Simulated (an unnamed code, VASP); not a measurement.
# Cross-check of AlP between VASP and the unnamed code, part 2 of 2

One calculation is typed for both programs; each brings its own data sets. How far apart do they land? The cell is taken from a series of runs on this material, whose earlier steps may have relaxed, scaled, displaced or heated it; both programs get it as it stands.

VASP 6.6.1 and the unnamed code.

So far: Starting point; VASP: zone-centre phonons, PBE.

### Step 3. The unnamed code: zone-centre phonons, PBE

Level of this step: the unnamed code beside VASP: Kohn-Sham DFT, plane waves, PBE (unnamed code).

The unnamed code runs on its default PAW (the set named soft_2) files.

The same cell, functional and mesh now go to the unnamed code, which takes its cutoff from its data sets.

Input file input.yaml:

```yaml
crystal:
  lattice:
    - [0.0, 2.7811534778, 2.7811534778]
    - [2.7811534778, 0.0, 2.7811534778]
    - [2.7811534778, 2.7811534778, 0.0]
  atoms:
    - { symbol: Al, position: [0.0, 0.0, 0.0] }
    - { symbol: P, position: [0.25, 0.25, 0.25] }
kpoints:
  mp_grid: { grid: [8, 8, 8] }
hamiltonian:
  xc: pbe
scf:
  occupations: { method: fixed }
output:
  eigenvalues: true
phonons:
  method: dfpt
  dielectric: true
  rigid_motions: translations
  qmesh: [4, 4, 4]
  temperatures: { t_max: 1000, t_step: 50 }
  qpath:
    path:
      - [[0.0, 0.0, 0.0], [-0.5, -0.5, 0.0], [-0.375, -0.375, 0.25]]
      - [[-0.375, 0.0, 0.375], [0.0, 0.0, 0.0], [0.0, 0.0, 0.5], [-0.5, -0.25, 0.25], [-0.5, -0.5, 0.0]]
    npoints: 10
```

Command:

```
$ dft run input.yaml --threads 2 --pin off --max-ram 5120MiB --backend cpu --events-out ev --progress --plain --runs-dir out
```

Numbers of over 12 decimals in the logs are rounded to 6 here.

Output:

```text
Warning: phonons: the dynamical matrix that this run interpolates holds no multipole term above the dipole-dipole one, and a site of this crystal is no centre of inversion, so its interpolated transverse optical and acoustic branches and sound speeds can stay off near Gamma, and the density of states and the thermodynamics with them. What a run solves at a wave vector of phonons.qpoints, Gamma apart, where the deck admits one, is free of this, and under fd what a larger phonons.supercell samples
Engine: dft, x86_64-unknown-linux-gnu
Pseudopotentials: kind: paw
Pseudopotential: Al, paw, valence charge 3, recommended cutoff 420 eV (normal), Al.paw
Pseudopotential: P, paw, valence charge 5, recommended cutoff 420 eV (normal), P.paw
Functional definition: PBE
  parameter kappa = 0.804
  parameter beta = 0.066725
  exchange = pbe_x(kappa = kappa, mu = beta*pi^2/3)
  correlation = pbe_c(beta = beta)
Crystal: 2 atoms, lattice volume = 43.023 Å³
Basis set: ecut = 420 eV, 869 PW (Γ), exchange–correlation on 54×54×54 points (8 copies of the dense FFT grid, shifted against one another)
Bands: 8, of which v1, the nominal top of the filled ones, is band 4 counted from 1 (3 counted from 0)
Symmetry: 24 space group operations
k-points: 95 of 512 (irreducible under 4 space group operations, time reversal used)
Non-local potential: Al, projectors of the file, l = 0: 2, l = 1: 2, l = 2: 1
Non-local potential: P, projectors of the file, l = 0: 2, l = 1: 2, l = 2: 2
PAW form: soft (Blöchl's): semilocal exchange-correlation on the pseudo side does not see the compensation charge
PAW one-centre angular grid: Al, 110 points (default); XC on 64 Gauss nodes
PAW one-centre angular grid: P, 110 points (default); XC on 64 Gauss nodes
Initial density: superposition of atomic densities (neutral atoms: chi_scale 0, normalization atom), corrected by the library's trained network
Initial wavefunctions: pseudopotential atomic-orbital guess
Functional: x = pbe(κ = 0.804, μ = 0.219515), c = pbe(β = 0.066725)
SCF iter   1: F=—  HF=-1294.434419 eV  |F-HF|=—  |Δ(HF+E_count)|=         —  Δρ=1.43e-3  dr2=1.56e-3  ethr=1.77e-3  ⟨swp⟩=5.5  Hψ=5556  notcnv=0  defer=176
preconditioner: auto → none  [insulator: Δε(μ)=1.667 eV  Ē_g=9.701 eV  n_scr=8 (ndim 8)  ℏωp=16.0 eV  f_vac=0.000  ε∞_Penn≈3.7]
SCF iter   2: F=—  HF=-1294.434008 eV  |F-HF|=—  |Δ(HF+E_count)|=   4.12e-4  Δρ=4.31e-4  dr2=7.18e-5  ethr=1.96e-5  ⟨swp⟩=2.6  Hψ=2028  notcnv=0  defer=186
SCF iter   3: F=—  HF=-1294.434068 eV  |F-HF|=—  |Δ(HF+E_count)|=   6.03e-5  Δρ=1.84e-4  dr2=1.10e-5  ethr=8.97e-7  ⟨swp⟩=2.1  Hψ=1061  notcnv=0  defer=180
SCF iter   4: F=—  HF=-1294.434081 eV  |F-HF|=—  |Δ(HF+E_count)|=   1.31e-5  Δρ=1.86e-5  dr2=2.67e-7  ethr=1.38e-7  ⟨swp⟩=2.8  Hψ=1207  notcnv=0  defer=157
SCF iter   5: F=—  HF=-1294.434081 eV  |F-HF|=—  |Δ(HF+E_count)|=   4.04e-7  Δρ=4.48e-6  dr2=1.05e-8  ethr=3.34e-9  ⟨swp⟩=2.1  Hψ=1136  notcnv=0  defer=130
SCF iter   6: F=—  HF=-1294.434081 eV  |F-HF|=—  |Δ(HF+E_count)|=   2.10e-9  Δρ=1.09e-6  dr2=7.82e-10  ethr=1.31e-10  ⟨swp⟩=2.6  Hψ=1255  notcnv=0  defer=131
SCF iter   7: F=-1294.434081 eV  HF=-1294.434081 eV  |F-HF|=4.34e-11  |Δ(HF+E_count)|=  2.09e-10  Δρ=3.08e-7  dr2=6.18e-11  ethr=1.25e-12  ⟨swp⟩=10.3  Hψ=5823  notcnv=0
SCF 1 converged in 7 iterations: F = -1294.434081 eV  dr2 = 6.18e-11
  greatest PAW one-centre occupation: 0.779 electrons in one spin orbital (limit 2), on the P atom at site 1 (counted from 0), in its partial waves of l = 0
DFPT response loops at Γ: preconditioner auto → none (the input reference at scf.mixing.eps_inf says where Resta's filter doesn't serve); β = 0.50; Broyden in place of MSR1
── the response to a field inside a basis, on 8×8×8 k-points: an SCF that follows is theirs, and a resumed run solves both again ──
Bands: 5, of which v1, the nominal top of the filled ones, is band 4 counted from 1 (3 counted from 0)
k-points: 60 of 512 (irreducible under 6 space group operations, time reversal used)
Initial density: handed on by an earlier stage of this run
Initial wavefunctions: pseudopotential atomic-orbital guess (no wavefunctions were taken with the density)
Eigensolver: Dense (60 Hₖ)
SCF iter   1: F=—  HF=-1294.434697 eV  |F-HF|=—  |Δ(HF+E_count)|=         —  Δρ=4.96e-5  dr2=1.08e-6  ethr=1.00e-1
preconditioner: auto → none  [insulator: Δε(μ)=1.872 eV  Ē_g=7.621 eV  n_scr=8 (ndim 8)  ℏωp=16.0 eV  f_vac=0.000  ε∞_Penn≈5.4]
SCF iter   2: F=-1294.434697 eV  HF=-1294.434697 eV  |F-HF|=1.57e-7  |Δ(HF+E_count)|=   1.40e-7  Δρ=2.24e-5  dr2=7.39e-8  ethr=1.34e-8
SCF 1 converged in 2 iterations: F = -1294.434697 eV  dr2 = 7.39e-8
DFPT response loops at Γ: mixed as the last ones told, above
WARN: field response: ε∞ stands inside a basis, on 8×8×8 points; the force constants stand on the 8×8×8 k-mesh, whose period is 13.00 times the interband length at k = (0.0000, 0.0000, 0.0000), direct gap 2.837 eV, under 14: take them and everything formed from them as unconverged, and compare with a denser kpoints.mp_grid
NSCF: frozen V_eff on 29 k-points
NSCF: frozen V_eff on 576 k-points
DFPT response loops at q = (0, 0, 0.25) (fractional): mixed as the last ones told, above
NSCF: frozen V_eff on 300 k-points
[...]
Harris-Foulkes:  -1294.434081 eV  (|F-HF|=4.34e-11)
Internal energy: -1294.434081 eV  (E = F + TS)
E sigma→0 (E₀):  -1294.434081 eV
Fermi energy:    4.522405 eV
--- Per-component energies (eV) ---
  E_band       = 1.694648
  E_kinetic    = 92.197376
  E_local      = -86.308794  (includes V_loc(G=0)·N_el)
  E_nonlocal   = 44.179970
  E_hartree    = 26.016194
  E_xc         = -100.866439
  E_vxc        = -89.188608  (∫ρ·V_xc dr)
  E_paw        = -1036.734552  (= ΣΔE_a)
  E_vpaw       = -11.217737  (= ΣTr[D̂ρ^β])
  E_aug_tail   = 0.000001  (compensation charges beyond the density's cutoff)
  E_ewald      = -232.917838
  E_smearing   = -0.000000  (= −TS)
  E_closure    = 0.000000  (closes the sum)
  Σ components = -1294.434081   (vs F -1294.434081, Δ=0.00e0)
--- Band table (eV; the first three rows and the last of 95) ---
  k-point 0: bands = ["-6.6673", "4.5224", "4.5224", "4.5224", "7.3594", "9.0066", "9.0066", "9.0066"]
  k-point 1: bands = ["-6.5060", "3.3157", "4.3824", "4.3824", "7.8967", "9.2745", "9.2745", "9.4042"]
  k-point 2: bands = ["-6.0542", "1.4482", "4.1020", "4.1020", "7.6240", "9.5863", "9.5863", "11.1057"]
  k-point 94: bands = ["-4.4753", "-0.2533", "1.5580", "1.8925", "8.8343", "10.1841", "10.6273", "10.7095"]
--- Phonons (Γ-DFPT): 2 representative perturbations + reference, on 95 of 512 k-points (Σ response iterations 6) ---
  k mesh reduced under 4 symmetry operations, with k and −k counted as one. Each operation leaves every solved perturbation unchanged. A smaller set is not considered because the run solves the response to a homogeneous field
  ASR residual: 2.715e-4 → 0.000e0 eV/Å²; symmetrization residual: 4.677e-7 eV/Å²
  ASR residual per site (eV/Å²): 6.31e-5 2.71e-4
  Γ frequencies (cm⁻¹): 0.00 0.00 0.00 411.59 411.59 411.59
  ε∞ (high-frequency dielectric tensor):
        8.184924    -0.000000    -0.000000
       -0.000000     8.184924     0.000000
       -0.000000     0.000000     8.184924
  ε⁰ (static dielectric tensor: ions relaxed, cell fixed):
       10.585249    -0.000000    -0.000000
       -0.000000    10.585249    -0.000000
       -0.000000    -0.000000    10.585249
  ε⁰ − ε∞ (ionic part):
        2.400325    -0.000000     0.000000
       -0.000000     2.400325    -0.000000
        0.000000    -0.000000     2.400325
  softest optical mode at Γ: 411.59 cm⁻¹; the repairs (sum rule, projections) moved no ω² at Γ by more than (1.55 cm⁻¹)²
  Born effective charges Z* (e; rows j = field, columns β = displacement):
    site 0:
         2.26424   -0.00000    0.00000
        -0.00000    2.26424    0.00000
        -0.00000    0.00000    2.26424
    site 1:
        -2.26424    0.00000   -0.00000
         0.00000   -2.26424   -0.00000
         0.00000   -0.00000   -2.26424
  Z* charge neutrality: 3.395e-4 e pre-enforcement
  solved inside a basis spanned on kpoints, on 8×8×8 k-points, its susceptibility summed on 12×12×12: ε∞ is read to err by 2.2e-2, Z* by 7.7e-3 e (field_mesh: kpoints solves on kpoints); Z* is corrected for what the basis lacks
  optical modes at Γ without the LO–TO term, one row a degenerate level:
      ω (cm⁻¹)  modes    IR ((D/Å)²/amu)
        411.59      3            24.6072
  optical modes at Γ + LO–TO along q̂ = [1.0000, 0.0000, 0.0000]:
      ω (cm⁻¹)  modes    IR ((D/Å)²/amu)
        411.59      2            16.4048
        468.06      1             8.2024
  optical modes at Γ + LO–TO along q̂ = [0.0000, 1.0000, 0.0000]:
      ω (cm⁻¹)  modes    IR ((D/Å)²/amu)
        411.59      2            16.4048
        468.06      1             8.2024
  optical modes at Γ + LO–TO along q̂ = [0.0000, 0.0000, 1.0000]:
      ω (cm⁻¹)  modes    IR ((D/Å)²/amu)
        411.59      2            16.4048
        468.06      1             8.2024
--- Phonons (arbitrary-q DFPT): 8 irreducible q on the 4×4×4 mesh ---
  q = [0.0000, 0.0000, 0.0000] (star 1, of the zone-centre solve; hermiticity 1.04e-7, symmetrization 7.21e-16): -0.00 0.00 0.00 411.59 411.59 411.59
  q = [0.0000, 0.0000, 0.2500] (star 8, 2 solved perturbations on 288 of 512 k-point pairs; hermiticity 8.91e-8, symmetrization 6.26e-15): 87.95 87.95 201.61 400.31 400.31 439.44
  q = [0.0000, 0.0000, -0.5000] (star 4, 2 solved perturbations on 150 of 512 k-point pairs; hermiticity 2.35e-8, symmetrization 5.76e-15): 111.47 111.47 328.19 373.11 394.90 394.90
  q = [0.0000, 0.2500, 0.2500] (star 6, 4 solved perturbations in 528 linear systems a pass and spin channel, the states on 164 of 512 k-point pairs; hermiticity 3.28e-8, symmetrization 9.14e-15): 120.62 120.62 205.80 388.83 388.83 446.88
  q = [0.0000, 0.2500, -0.5000] (star 24, 4 solved perturbations in 1600 linear systems a pass and spin channel, the states on 512 of 512 k-point pairs; hermiticity 3.42e-8, symmetrization 2.94e-15): 139.58 181.08 284.89 371.02 382.55 403.66
  q = [0.0000, 0.2500, -0.2500] (star 12, 4 solved perturbations in 904 linear systems a pass and spin channel, the states on 288 of 512 k-point pairs; hermiticity 4.85e-8, symmetrization 5.16e-15): 127.59 178.20 254.69 374.19 387.62 412.97
  q = [0.0000, -0.5000, -0.5000] (star 3, 4 solved perturbations in 308 linear systems a pass and spin channel, the states on 95 of 512 k-point pairs; hermiticity 9.10e-8, symmetrization 5.29e-15): 150.38 150.38 335.19 377.37 377.37 392.17
  q = [0.2500, -0.5000, -0.2500] (star 6, 4 solved perturbations in 502 linear systems a pass and spin channel, the states on 164 of 512 k-point pairs; hermiticity 3.66e-8, symmetrization 5.35e-15): 177.37 197.86 304.76 338.47 380.29 396.04
  sum rule: each row above includes the acoustic sum rule's correction from the zone centre's row sums; it moved no ω² by more than (1.54 cm⁻¹)²
  mesh force constants: q→R imaginary residual 1.66e-18; ASR residual 2.715e-4 → 0.000e0 eV/Å²; symmetrization residual 5.329e-15 eV/Å²
  interpolated dispersion: 63 rows × 6 modes
  density of states and harmonic sums: on the 20×20×20 q-mesh, interpolated from the force constants of a 4×4×4 supercell (with the dipole–dipole term)
  largest difference from the sums on the solved wave vectors: F 9.52e-3 eV, S 1.35e-5 and C_V 4.00e-6 eV/K
  zero-point energy: 0.107068 eV/cell   skipped modes (ω ≤ 0): 3   left out of the sums: 6.25e-5 of the cell's modes: C_V's classical limit lies that fraction below 3 k_B per atom; for a crystal, a wire or a layer, F and S can be off by more, and a phonons.interpolated_qmesh denser along its periods is the remedy for the sampling
[key lines of the parts left out:]
SCF converged after 7 iterations
Free energy (F): -1294.434081 eV
```

Wall time 1.9 min (2 threads of Intel Xeon Platinum 8375C at 2.90GHz (Ice Lake), shared host).

### Step 4. Comparison

Known differences besides the potentials themselves: fixed occupations in the unnamed code, narrow Gaussian smearing in VASP; VASP's run holds the zone centre alone; VASP's response is taken on the typed mesh, the unnamed code refines its own for the field response alone; the cutoff is 420 eV in the unnamed code and 500 eV in VASP. Total energies have different zeros and are not compared.

Compared:

| quantity | unnamed code | VASP | difference |
| --- | --- | --- | --- |
| ε∞ xx | 8.18 | 8.43 | -2.89 % |
| ε∞ yy | 8.18 | 8.43 | -2.89 % |
| ε∞ zz | 8.18 | 8.43 | -2.89 % |
| Born charge of Al1 (mean of the diagonal) (e) | 2.26 | 2.28 | -0.02 |
| Born charge of P2 (mean of the diagonal) (e) | -2.26 | -2.28 | +0.02 |
| optical mode 1 to 3 (cm⁻¹) | 411.6 | 410.8 | +0.18 % |

Modes are paired by rising frequency, not by their patterns, so a pair may set unlike modes beside each other; they are those without the splitting of longitudinal modes.

### Step 5. Results

```json
{
  "r.m.s. difference of the optical zone-centre modes, each program's sorted by frequency (zone-centre phonons, PBE)": "0.76 cm⁻¹",
  "difference in ε∞ xx (zone-centre phonons, PBE)": "-2.9 %"
}
```

What this shows: The r.m.s. difference of the optical zone-centre modes, each program's sorted by frequency is 0.76 cm⁻¹ (zone-centre phonons, PBE). Among the rows given in per cent, the largest difference of the zone-centre phonons, PBE pair is in ε∞ xx, -2.9 %. How closely two codes agree says nothing of how well the functional describes the real material.

[Lines on the potential files, build, host, timing and source positions are cut from VASP's logs without a mark.]

[Logs are printed without paths, hosts, clocks, repeated set-up lines and the standing remarks that a program may print on its own settings, such as how far it seeks lower states.]

[Hosts, paths, dates, database ids (printed as entryN), source tags and the programs' standing remarks are cut or masked in the printed files.]

[VASP runs that did not converge can be left out without a line of their own.]
